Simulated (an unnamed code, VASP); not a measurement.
**AgBr: VASP beside the unnamed code**

One calculation is typed for both programs; each brings its own data sets and cutoff. How far apart do they land? The cell is taken from a series of VASP runs on this material, whose earlier steps may have relaxed, scaled or displaced it; both programs get it as it stands.

Calculated with the unnamed code; plane waves, with VASP 6.6.1 beside it; band structure at HSE06 and band structure at PBE0.

**1. Set-up**

The structure is cubic, space group Fm-3m (No. 225). Conventional cell: a = 5.740 Å, b = 5.740 Å, c = 5.740 Å, α = 90.00°, β = 90.00°, γ = 90.00°. Ag has 6 Br at 2.87 Å nearest. Nearest to Br lie 6 Ag at 2.87 Å. Farther neighbours and most contacts between anions are not listed.

**2. VASP: band structure, HSE06**

The same path points are solved in both programs, so levels can be compared one by one.

Lines of VASP's logs that name or quote its potential files are left out.

The run reads the wave functions of an earlier VASP run, which isn't shown here.

File INCAR:

```
SYSTEM = AgBr
PREC = Accurate
ENCUT = 350
EDIFF = 1E-06
NELM = 100
ISMEAR = 0
SIGMA = 0.03
LREAL = .FALSE.
ALGO = Normal
LHFCALC = .TRUE.
AEXX = 0.25
GGA = PE
HFSCREEN = 0.2
LASPH = .TRUE.
NBANDS = 15
PRECFOCK = Fast
LORBIT = 11
LWAVE = .FALSE.
LCHARG = .FALSE.
KPAR = 4
```

File POSCAR:

```
AgBr
1.0
    0.0000000000      2.8701500000      2.8701500000
    2.8701500000      0.0000000000      2.8701500000
    2.8701500000      2.8701500000      0.0000000000
Ag Br
1 1
Direct
    0.0000000000      0.0000000000      0.0000000000
    0.5000000000      0.5000000000      0.5000000000
```

File KPOINTS:

```
Automatic mesh
0
Gamma
4 4 4
0 0 0
```

File KPOINTS_OPT:

```
Line mode
10
Line-mode
Reciprocal
  0.00000000   0.00000000   0.00000000 GAMMA
  0.50000000   0.00000000   0.50000000 X

  0.50000000   0.00000000   0.50000000 X
  0.50000000   0.25000000   0.75000000 W

  0.50000000   0.25000000   0.75000000 W
  0.37500000   0.37500000   0.75000000 K

  0.37500000   0.37500000   0.75000000 K
  0.00000000   0.00000000   0.00000000 GAMMA

  0.00000000   0.00000000   0.00000000 GAMMA
  0.50000000   0.50000000   0.50000000 L

  0.50000000   0.50000000   0.50000000 L
  0.62500000   0.25000000   0.62500000 U

  0.62500000   0.25000000   0.62500000 U
  0.50000000   0.25000000   0.75000000 W

  0.50000000   0.25000000   0.75000000 W
  0.50000000   0.50000000   0.50000000 L

  0.50000000   0.50000000   0.50000000 L
  0.37500000   0.37500000   0.75000000 K

  0.62500000   0.25000000   0.62500000 U
  0.50000000   0.00000000   0.50000000 X
```

PAW data sets: Ag and Br (PBE family, release 64).

Started as:

```bash
mpirun -np 4 vasp_std
```

Numbers of over 12 decimals in the logs are rounded to 6 here.

The log of the run:

```text
[banner, memory and clock lines left out]
running    4 mpi-ranks, on    1 nodes
 distrk:  each k-point on    1 cores,    4 groups
 distr:  one band on    1 cores,    1 groups

 POSCAR found type information on POSCAR AgBr
 POSCAR found :  2 types and       2 ions
 LDA part: xc-table for (Slater+PW92), standard interpolation
 found WAVECAR, reading the header
 POSCAR, INCAR and KPOINTS ok, starting setup
 FFT: planning ... GRIDC
 FFT: planning ... GRID_SOFT
 FFT: planning ... GRID
 reading WAVECAR
 the WAVECAR file was read successfully
 initial charge from wavefunction
 entering main loop
       N       E                     dE             d eps       ncg     rms          rms(c)
DAV:   1    -0.612236167061E+01   -0.61224E+01   -0.12084E+00   240   0.122E+01    0.282E+00
DAV:   2    -0.609190319321E+01    0.30458E-01   -0.14327E-01   247   0.504E+00    0.145E+00
DAV:   3    -0.608623772209E+01    0.56655E-02   -0.30978E-02   268   0.203E+00    0.860E-01
DAV:   4    -0.608604182294E+01    0.19590E-03   -0.20525E-03   240   0.379E-01    0.512E-01
DAV:   5    -0.608593100619E+01    0.11082E-03   -0.21421E-04   247   0.141E-01    0.301E-01
DAV:   6    -0.608591278999E+01    0.18216E-04   -0.63315E-05   268   0.617E-02    0.184E-01
DAV:   7    -0.608590584380E+01    0.69462E-05   -0.53389E-06   261   0.201E-02    0.110E-01
DAV:   8    -0.608590375379E+01    0.20900E-05   -0.22868E-06   268   0.138E-02    0.650E-02
DAV:   9    -0.608590358605E+01    0.16774E-06   -0.98769E-07   190   0.897E-03
   1 F= -.60859036E+01 E0= -.60859036E+01  d E =-.445408E-12
 Start KPOINTS_OPT (optional k-point list driver)
k-point batch [1-8\100]
       N       E                     dE             ncg
DAV:   1     0.583360690581E+03   -0.99318E+03      256
DAV:   2    -0.206675826416E+03   -0.79004E+03      261
DAV:   3    -0.242191050533E+03   -0.35515E+02      317
DAV:   4    -0.242576665652E+03   -0.38562E+00      317
DAV:   5    -0.242578514587E+03   -0.18489E-02      303
DAV:   6    -0.242578529595E+03   -0.15008E-04      289
DAV:   7    -0.242578529777E+03   -0.18166E-06      218
[...]
k-point batch [97-100\100]
       N       E                     dE             ncg
DAV:   1     0.235949425357E+04   -0.18028E+04      128
DAV:   2     0.196104528078E+04   -0.39845E+03      134
DAV:   3     0.194417894993E+04   -0.16866E+02      148
DAV:   4     0.194400388817E+04   -0.17506E+00      148
DAV:   5     0.194400273767E+04   -0.11505E-02      162
DAV:   6     0.194400272867E+04   -0.89931E-05      148
DAV:   7     0.194400272857E+04   -0.10669E-06      109
```

OUTCAR, selected parts (step 2):

```text
ion  position               nearest neighbor table
   1  0.000  0.000  0.000-   2 2.87   2 2.87   2 2.87   2 2.87   2 2.87   2 2.87
   2  0.500  0.500  0.500-   1 2.87   1 2.87   1 2.87   1 2.87   1 2.87   1 2.87

  LATTYP: Found a face centered cubic cell.
 ALAT       =     5.7403000000

 Subroutine GETGRP returns: Found 48 space group operations
 (whereof 48 operations were pure point group operations)

The static configuration has the point symmetry O_h .

 Found      8 irreducible k-points:

   k-points           NKPTS =      8   k-points in BZ     NKDIM =     64   number of bands    NBANDS=     15

   dimension x,y,z NGX =    28 NGY =   28 NGZ =   28
   dimension x,y,z NGXF=    56 NGYF=   56 NGZF=   56

   ENCUT  =  350.0 eV  25.72 Ry    5.07 a.u.   6.19  6.19  6.19*2*pi/ulx,y,z

   NELECT =      18.0000    total number of electrons

 k-points in reciprocal lattice and weights: Automatic mesh
   0.00000000  0.00000000  0.00000000       0.016
   0.25000000  0.00000000  0.00000000       0.125
   0.50000000  0.00000000  0.00000000       0.062
   0.25000000  0.25000000  0.00000000       0.094
   0.50000000  0.25000000  0.00000000       0.375
  -0.25000000  0.25000000  0.00000000       0.188
   0.50000000  0.50000000  0.00000000       0.047
  -0.25000000  0.50000000  0.25000000       0.094

  exchange ACFDT corr.  =         0.00000000  see jH, gK, PRB 81, 115126

 average (electrostatic) potential at core
       1 -67.3998       2 -58.2732

 E-fermi :   2.8428

 k-point     1 :       0.0000    0.0000    0.0000
  band No.  band energies     occupation
    ...
      5      -0.6243      2.00000
      6      -0.6243      2.00000
      7       0.8574      2.00000
      8       0.8574      2.00000
      9       0.8574      2.00000
     10       4.7256      0.00000
     11      14.0261      0.00000
     12      14.0261      0.00000
     13      14.0261      0.00000
     14      15.1661      0.00000
    ...

 k-point     2 :       0.2500    0.0000    0.0000
  band No.  band energies     occupation
    ...
      5      -0.4778      2.00000
      6      -0.4777      2.00000
      7       0.0982      2.00000
      8       1.9232      2.00000
      9       1.9232      2.00000
     10       6.9325      0.00000
     11      11.3276      0.00000
     12      12.4237      0.00000
     13      12.4237      0.00000
     14      15.4436      0.00000
    ...

 k-point     3 :       0.5000    0.0000    0.0000
  band No.  band energies     occupation
    ...
      5      -0.3225      2.00000
      6      -0.3225      2.00000
      7       0.1679      2.00000
      8       2.7012      2.00000
      9       2.7012      2.00000
     10       7.6792      0.00000
     11      10.9018      0.00000
     12      10.9018      0.00000
     13      11.1180      0.00000
     14      16.4377      0.00000
    ...

  energy-cutoff  :      350.00
  volume of cell :       47.29
      direct lattice vectors                 reciprocal lattice vectors
     0.000000000  2.870150000  2.870150000    -0.174206923  0.174206923  0.174206923
     2.870150000  0.000000000  2.870150000     0.174206923 -0.174206923  0.174206923
     2.870150000  2.870150000  0.000000000     0.174206923  0.174206923 -0.174206923

 POSITION                                       TOTAL-FORCE (eV/Angst)
 -----------------------------------------------------------------------------------
      0.00000      0.00000      0.00000         0.000000     -0.000000      0.000000
      2.87015      2.87015      2.87015        -0.000000      0.000000     -0.000000
 -----------------------------------------------------------------------------------
    total drift:                               -0.000000     -0.000000     -0.000000

  FREE ENERGIE OF THE ION-ELECTRON SYSTEM (eV)
  ---------------------------------------------------
  free  energy   TOTEN  =        -6.0859035861 eV

  energy  without entropy=       -6.0859035861  energy(sigma->0) =       -6.08590359

 total charge
# of ion       s       p       d       tot
------------------------------------------
    1        0.201   0.143   9.419   9.764
    2        1.606   3.261   0.022   4.889
--------------------------------------------------
tot          1.807   3.404   9.441  14.652

[... 3 further parts left out ...]
```

**3. The unnamed code: band structure, HSE06**

The unnamed code runs on its default PAW (the set named soft_2) files.

The same cell, functional, mesh and smearing now go to the unnamed code, which takes its cutoff from its data sets.

File input.yaml:

```yaml
crystal:
  lattice:
    - [0.0, 2.87015, 2.87015]
    - [2.87015, 0.0, 2.87015]
    - [2.87015, 2.87015, 0.0]
  atoms:
    - { symbol: Ag, position: [0.0, 0.0, 0.0] }
    - { symbol: Br, position: [0.5, 0.5, 0.5] }
hamiltonian:
  xc: { exchange: pbe, correlation: pbe, exx: { coeff: 0.25, omega: 0.2 } }
  pseudopotentials: { kind: paw }
kpoints:
  mp_grid: { grid: [4, 4, 4] }
  band_path:
    path:
      - [0.0, 0.0, 0.0]
      - [0.5, 0.0, 0.5]
      - [0.5, 0.22222, 0.72222]
      - [0.40278, 0.34722, 0.75]
      - [0.125, 0.125, 0.25]
      - [0.27778, 0.27778, 0.27778]
      - [0.5, 0.5, 0.5]
      - [0.55556, 0.38889, 0.55556]
      - [0.58333, 0.25, 0.66667]
      - [0.5, 0.30556, 0.69444]
      - [0.48611, 0.48611, 0.52778]
      - [0.625, 0.25, 0.625]
      - [0.5, 0.0, 0.5]
    npoints: 1
scf:
  occupations: { method: gaussian, width: 0.03 }
  n_extra_bands: 7
output:
  forces: true
  stress: true
  eigenvalues: true
  write_density: true
  write_potential: true
  elf: true
  volumetric_format: npy
```

Started as:

```bash
dft run input.yaml --threads 4 --pin off --max-ram 9216MiB --backend cpu --events-out ev --progress --plain --runs-dir out
```

The log of the run:

```text
Warning: output.stress: scf.convergence.dr2_threshold = 1e-7 eV (the SCF's general default) is looser than the 2e-10 eV advised for a printed stress (1e-10 eV for each atom of the cell: 2). What an SCF threshold leaves in a stress goes as its square root, and in the free energy as the threshold itself, and one threshold admits the most on a small cell: [figures from the program's tests cut] Set scf.convergence.dr2_threshold to 2e-10 eV or tighter. The threshold is an SCF's pass mark: one that does not reach it within its budget of iterations ends unconverged, or closes short of it on a stop that the run arms, and scf.convergence.dr2_threshold's page says what that costs each kind of run
Warning: output.stress: scf.exx.energy_threshold = 1e-6 eV is looser than the 2e-8 eV advised for a stress under a hybrid functional (1e-8 eV for each atom of the cell: 2). Every SCF of the exchange loop can meet its threshold on dr2 while the loop round them stops early: no threshold on dr2 bounds what that leaves in the stress. Set scf.exx.energy_threshold to 2e-8 eV or tighter. The threshold is the loop's pass mark: a loop that does not reach it within its budget of cycles ends unconverged, and scf.exx.energy_threshold's page has the law
scf.n_extra_bands = 7 over 13 filled bands (N_el = 26.0): the run solves 20 bands
Engine: dft, aarch64-unknown-linux-gnu
Pseudopotentials: kind: paw
Pseudopotential: Ag, paw, valence charge 19, recommended cutoff 420 eV (normal), Ag.paw
Pseudopotential: Br, paw, valence charge 7, recommended cutoff 420 eV (normal), Br.paw
Functional definition: unnamed
  parameter a_1 = 0.25
  parameter omega_1 = 0.2/angstrom
  exchange = pbe_x + (-a_1)*pbe_x_sr(omega_1) + a_1*exact_x_sr(omega_1)
  correlation = pbe_c
Crystal: 2 atoms, lattice volume = 47.287 Å³
Basis set: ecut = 420 eV, 941 PW (Γ), exchange–correlation on 60×60×60 points (8 copies of the dense FFT grid, shifted against one another)
Bands: 20, of which v1, the nominal top of the filled ones, is band 13 counted from 1 (12 counted from 0)
Symmetry: 48 space group operations
Space group: Fm-3m (ITA 225), of the structure as read, at distance tolerance 3.6e-5 Å
k-points: 8 of 64
Non-local potential: Ag, projectors of the file, l = 0: 3, l = 1: 2, l = 2: 2, l = 3: 1
Non-local potential: Br, projectors of the file, l = 0: 2, l = 1: 2, l = 2: 2
PAW form: soft (Blöchl's): semilocal exchange-correlation on the pseudo side does not see the compensation charge
PAW frozen core: Ag, regenerated for the run's functional, and the local potential with it (the file was generated under x = pbe(κ = 0.804, μ = 0.219515), c = pbe(β = 0.066725))
PAW frozen core: Br, regenerated for the run's functional, and the local potential with it (the file was generated under x = pbe(κ = 0.804, μ = 0.219515), c = pbe(β = 0.066725))
PAW one-centre angular grid: Ag, 590 points (default); XC on 96 Gauss nodes
PAW one-centre angular grid: Br, 110 points (default); XC on 64 Gauss nodes
Initial density: superposition of atomic densities (neutral atoms: chi_scale 0, normalization atom), corrected by the library's trained network
Initial wavefunctions: pseudopotential atomic-orbital guess
Functional: x = pbe(κ = 0.804, μ = 0.219515), c = pbe(β = 0.066725), warm-up for x = pbe(κ = 0.804, μ = 0.219515) + 0.25 (exact − pbe) at short range (hse, ω = 0.2 Å⁻¹), c = pbe(β = 0.066725)
SCF iter   1: F=—  HF=-10374.320929 eV  |F-HF|=—  |Δ(HF+E_count)|=         —  Δρ=1.45e-3  dr2=7.57e-4  ethr=1.77e-3  ⟨swp⟩=10.0  Hψ=758  notcnv=0
preconditioner: auto → none  [insulator: Δε(μ)=0.650 eV  Ē_g=13.310 eV  σ=0.030 eV  W_gap=1.00  n_scr=14 (ndim 8)  ℏωp=22.9 eV  f_vac=0.022  D(μ)=0.00/eV (n_scr^D=0)]
iter 2 solved again at ethr=2.39e-7 eV; its pass at ethr=2.91e-6 eV (dr2=6.21e-5 eV) is discarded
SCF iter   2: F=—  HF=-10374.320989 eV  |F-HF|=—  |Δ(HF+E_count)|=   6.01e-5  Δρ=4.13e-4  dr2=6.18e-5  ethr=2.39e-7  ⟨swp⟩=2.1  Hψ=707  notcnv=0  defer=1
SCF iter   3: F=-10374.320998 eV  HF=-10374.320994 eV  |F-HF|=3.75e-6  |Δ(HF+E_count)|=   5.41e-6  Δρ=1.93e-4  dr2=1.10e-5  ethr=2.38e-7  ⟨swp⟩=3.0  Hψ=314  notcnv=0
SCF 1 stopped early in 3 iterations: F = -10374.320998 eV  dr2 = 1.10e-5
  greatest PAW one-centre occupation: 1.000 electrons in one spin orbital (limit 2), on the Ag atom at site 0 (counted from 0), in its partial waves of l = 0
Initial density: handed on by an earlier stage of this run
Initial wavefunctions: those handed on with the density
Functional: x = pbe(κ = 0.804, μ = 0.219515) + 0.25 (exact − pbe) at short range (hse, ω = 0.2 Å⁻¹), c = pbe(β = 0.066725)
Exchange kernel: α = 0.2500, screened, ω = 0.2000 Å⁻¹, Wigner–Seitz truncation, v(0) = 1105.4051 eV·Å³, q-mesh 4×4×4, nearest image of the exchange supercell L = 16.24 Å, pair-density grid 15×15×15, without the augmentation charges, whose exchange is taken in its separable form by FFT convolution over the k-point mesh (sized by the pseudopotential files, 24×24×24 at the most), smooth part of the exact exchange by density-matrix convolution
Frozen-core exchange: fock
SCF iter   1: F=—  HF=-10379.721265 eV  |F-HF|=—  |Δ(HF+E_count)|=         —  Δρ=9.28e-3  dr2=4.11e-2  ethr=4.23e-7  ⟨swp⟩=6.4  Hψ=755  notcnv=0
preconditioner: auto → none  [insulator: Δε(μ)=2.049 eV  Ē_g=15.375 eV  σ=0.030 eV  W_gap=1.00  n_scr=14 (ndim 8)  ℏωp=22.9 eV  f_vac=0.022  D(μ)=0.00/eV (n_scr^D=0)]
SCF iter   2: F=—  HF=-10379.710796 eV  |F-HF|=—  |Δ(HF+E_count)|=   1.05e-2  Δρ=3.80e-3  dr2=4.85e-3  ethr=4.23e-7  ⟨swp⟩=5.0  Hψ=532  notcnv=0
SCF iter   3: F=—  HF=-10379.717551 eV  |F-HF|=—  |Δ(HF+E_count)|=   6.76e-3  Δρ=2.10e-3  dr2=1.61e-3  ethr=4.23e-7  ⟨swp⟩=4.4  Hψ=471  notcnv=0
SCF iter   4: F=—  HF=-10379.717203 eV  |F-HF|=—  |Δ(HF+E_count)|=   3.48e-4  Δρ=8.07e-4  dr2=1.91e-4  ethr=4.23e-7  ⟨swp⟩=3.0  Hψ=340  notcnv=0
SCF iter   5: F=—  HF=-10379.717413 eV  |F-HF|=—  |Δ(HF+E_count)|=   2.10e-4  Δρ=3.58e-4  dr2=5.50e-5  ethr=4.23e-7  ⟨swp⟩=3.1  Hψ=322  notcnv=0
SCF iter   6: F=-10379.717397 eV  HF=-10379.717397 eV  |F-HF|=1.39e-7  |Δ(HF+E_count)|=   1.55e-5  Δρ=2.52e-5  dr2=2.35e-6  ethr=2.03e-7  ⟨swp⟩=3.0  Hψ=314  notcnv=0
SCF 2 stopped early in 6 iterations: F = -10379.717397 eV  dr2 = 2.35e-6
  greatest PAW one-centre occupation: 1.001 electrons in one spin orbital (limit 2), on the Ag atom at site 0 (counted from 0), in its partial waves of l = 1
hybrid outer 1: dexx = +9.500e-3 eV, tail = 1.99e-5 eV
Exchange kernel: α = 0.2500, screened, ω = 0.2000 Å⁻¹, Wigner–Seitz truncation, v(0) = 1105.4051 eV·Å³, q-mesh 4×4×4, nearest image of the exchange supercell L = 16.24 Å, pair-density grid 15×15×15, without the augmentation charges, whose exchange is taken in its separable form by FFT convolution over the k-point mesh (sized by the pseudopotential files, 24×24×24 at the most), smooth part of the exact exchange by density-matrix convolution
Frozen-core exchange: fock
SCF iter   1: F=—  HF=-10379.717684 eV  |F-HF|=—  |Δ(HF+E_count)|=         —  Δρ=5.23e-5  dr2=3.17e-7  ethr=3.83e-7  ⟨swp⟩=4.8  Hψ=451  notcnv=0
preconditioner: auto → none  [insulator: Δε(μ)=2.053 eV  Ē_g=15.282 eV  σ=0.030 eV  W_gap=1.00  n_scr=14 (ndim 8)  ℏωp=22.9 eV  f_vac=0.026  D(μ)=0.00/eV (n_scr^D=0)]
SCF iter   2: F=—  HF=-10379.717684 eV  |F-HF|=—  |Δ(HF+E_count)|=   2.72e-9  Δρ=1.63e-5  dr2=4.75e-8  ethr=1.19e-9  ⟨swp⟩=3.4  Hψ=334  notcnv=0
SCF iter   3: F=-10379.717684 eV  HF=-10379.717684 eV  |F-HF|=7.89e-10  |Δ(HF+E_count)|=   1.54e-8  Δρ=3.17e-6  dr2=1.01e-8  ethr=1.50e-10  ⟨swp⟩=3.0  Hψ=296  notcnv=0
SCF 3 converged in 3 iterations: F = -10379.717684 eV  dr2 = 1.01e-8
  Residual-converged pass: ⟨swp⟩=3.0  Hψ=327  notcnv=0  max |occ|·‖R‖ = 2.4e-6 eV (tolerance 2.4e-6 eV)  dr2=1.01e-8  dr2_onsite=3.18e-10  max |Δocc| = 0.0e0
hybrid outer 2: dexx = +2.543e-7 eV, tail = 3.47e-8 eV, Δε = 1.45e-3 eV (about 5.86e-5 eV left of the loop's levels)
NSCF: frozen V_eff on 13 k-points
hybrid SCF converged: 2 outer / 9 inner (+3 warm-up), last move |dexx| = 2.54e-7 eV, tail = 3.47e-8 eV
Stability not checked: this state was not tested for a lower state beside it, because the functional holds exact exchange (a hybrid, or Hartree-Fock), whose exchange loop this test does not read (fock_operator; see scf.lower_state_search)
Free energy (F): -10379.717684 eV
Frozen-core exchange: fock
Harris-Foulkes:  -10379.717684 eV  (|F-HF|=7.89e-10)
Internal energy: -10379.717684 eV  (E = F + TS)
E sigma→0 (E₀):  -10379.717684 eV
Fermi energy:    8.319223 eV
--- Per-component energies (eV) ---
  E_band       = -419.108087
  E_kinetic    = 663.054507
  E_local      = -3331.983672  (includes V_loc(G=0)·N_el)
  E_nonlocal   = 155.225625
  E_hartree    = 1462.383501
  E_xc         = -353.995946
  E_vxc        = -266.865160  (∫ρ·V_xc dr)
  E_exx        = -93.984859  (= α·E_x^exact, valence–valence)
  E_paw        = -6158.156406  (= ΣΔE_a)
  E_vpaw       = -375.339892  (= ΣTr[D̂ρ^β])
  E_aug_tail   = 0.000321  (compensation charges beyond the density's cutoff)
  E_ewald      = -2721.318514
  E_core_change = -0.942241  (= ΣΔE_core)
  E_smearing   = -0.000000  (= −TS)
  E_closure    = 0.000000  (closes the sum)
  Σ components = -10379.717684   (vs F -10379.717684, Δ=0.00e0)
--- Forces (eV/Å), atoms counted from 1 ---
  atom   1  Ag    -0.00000000     0.00000000    -0.00000000
  atom   2  Br     0.00000000     0.00000000     0.00000000
  max |Σ_I F_I| component: 2.24e-30 eV/Å
--- Stress (GPa, compression-positive) ---
        2.236326       0.000000       0.000000
        0.000000       2.236326       0.000000
       -0.000000       0.000000       2.236326
  P = ⅓ Tr σ = 2.2363 GPa (22.363 kbar)
--- Band table (eV; the first three rows and the last of 8) ---
  k-point 0: bands = [... 9 lower, 3.9416, 5.4603, 5.4603, 5.4603, 9.3453, 18.6333, 18.6333, 18.6333, ... 3 higher]
  k-point 1: bands = [... 9 lower, 4.0870, 4.6783, 6.5161, 6.5161, 11.5472, 15.9254, 17.0260, 17.0260, ... 3 higher]
  k-point 2: bands = [... 9 lower, 4.2425, 4.7408, 7.2923, 7.2923, 12.2831, 15.5015, 15.5015, 15.7253, ... 3 higher]
  k-point 7: bands = [... 9 lower, 4.3506, 4.6365, 4.6365, 5.6627, 12.5631, 15.9715, 16.3544, 16.3544, ... 3 higher]
```

Elapsed: 14 s, on 4 threads of Arm Neoverse V2, shared host; peak memory 0.64 GiB.

In the SCF lines HF is the Harris–Foulkes energy and dr2 the Hartree energy of the density residual, in eV; the loop may stop once dr2 is under the threshold and the program's other checks hold. Hψ counts applications of the Hamiltonian.

(Part 1 of 2 ends here.)

[Lines on the potential files, build, host, timing and source positions are cut from VASP's logs without a mark.]

[Logs are printed without paths, hosts, clocks, repeated set-up lines and the standing remarks that a program may print on its own settings, such as how far it seeks lower states.]

[Hosts, paths, dates, database ids (printed as entryN), source tags and the programs' standing remarks are cut or masked in the printed files.]
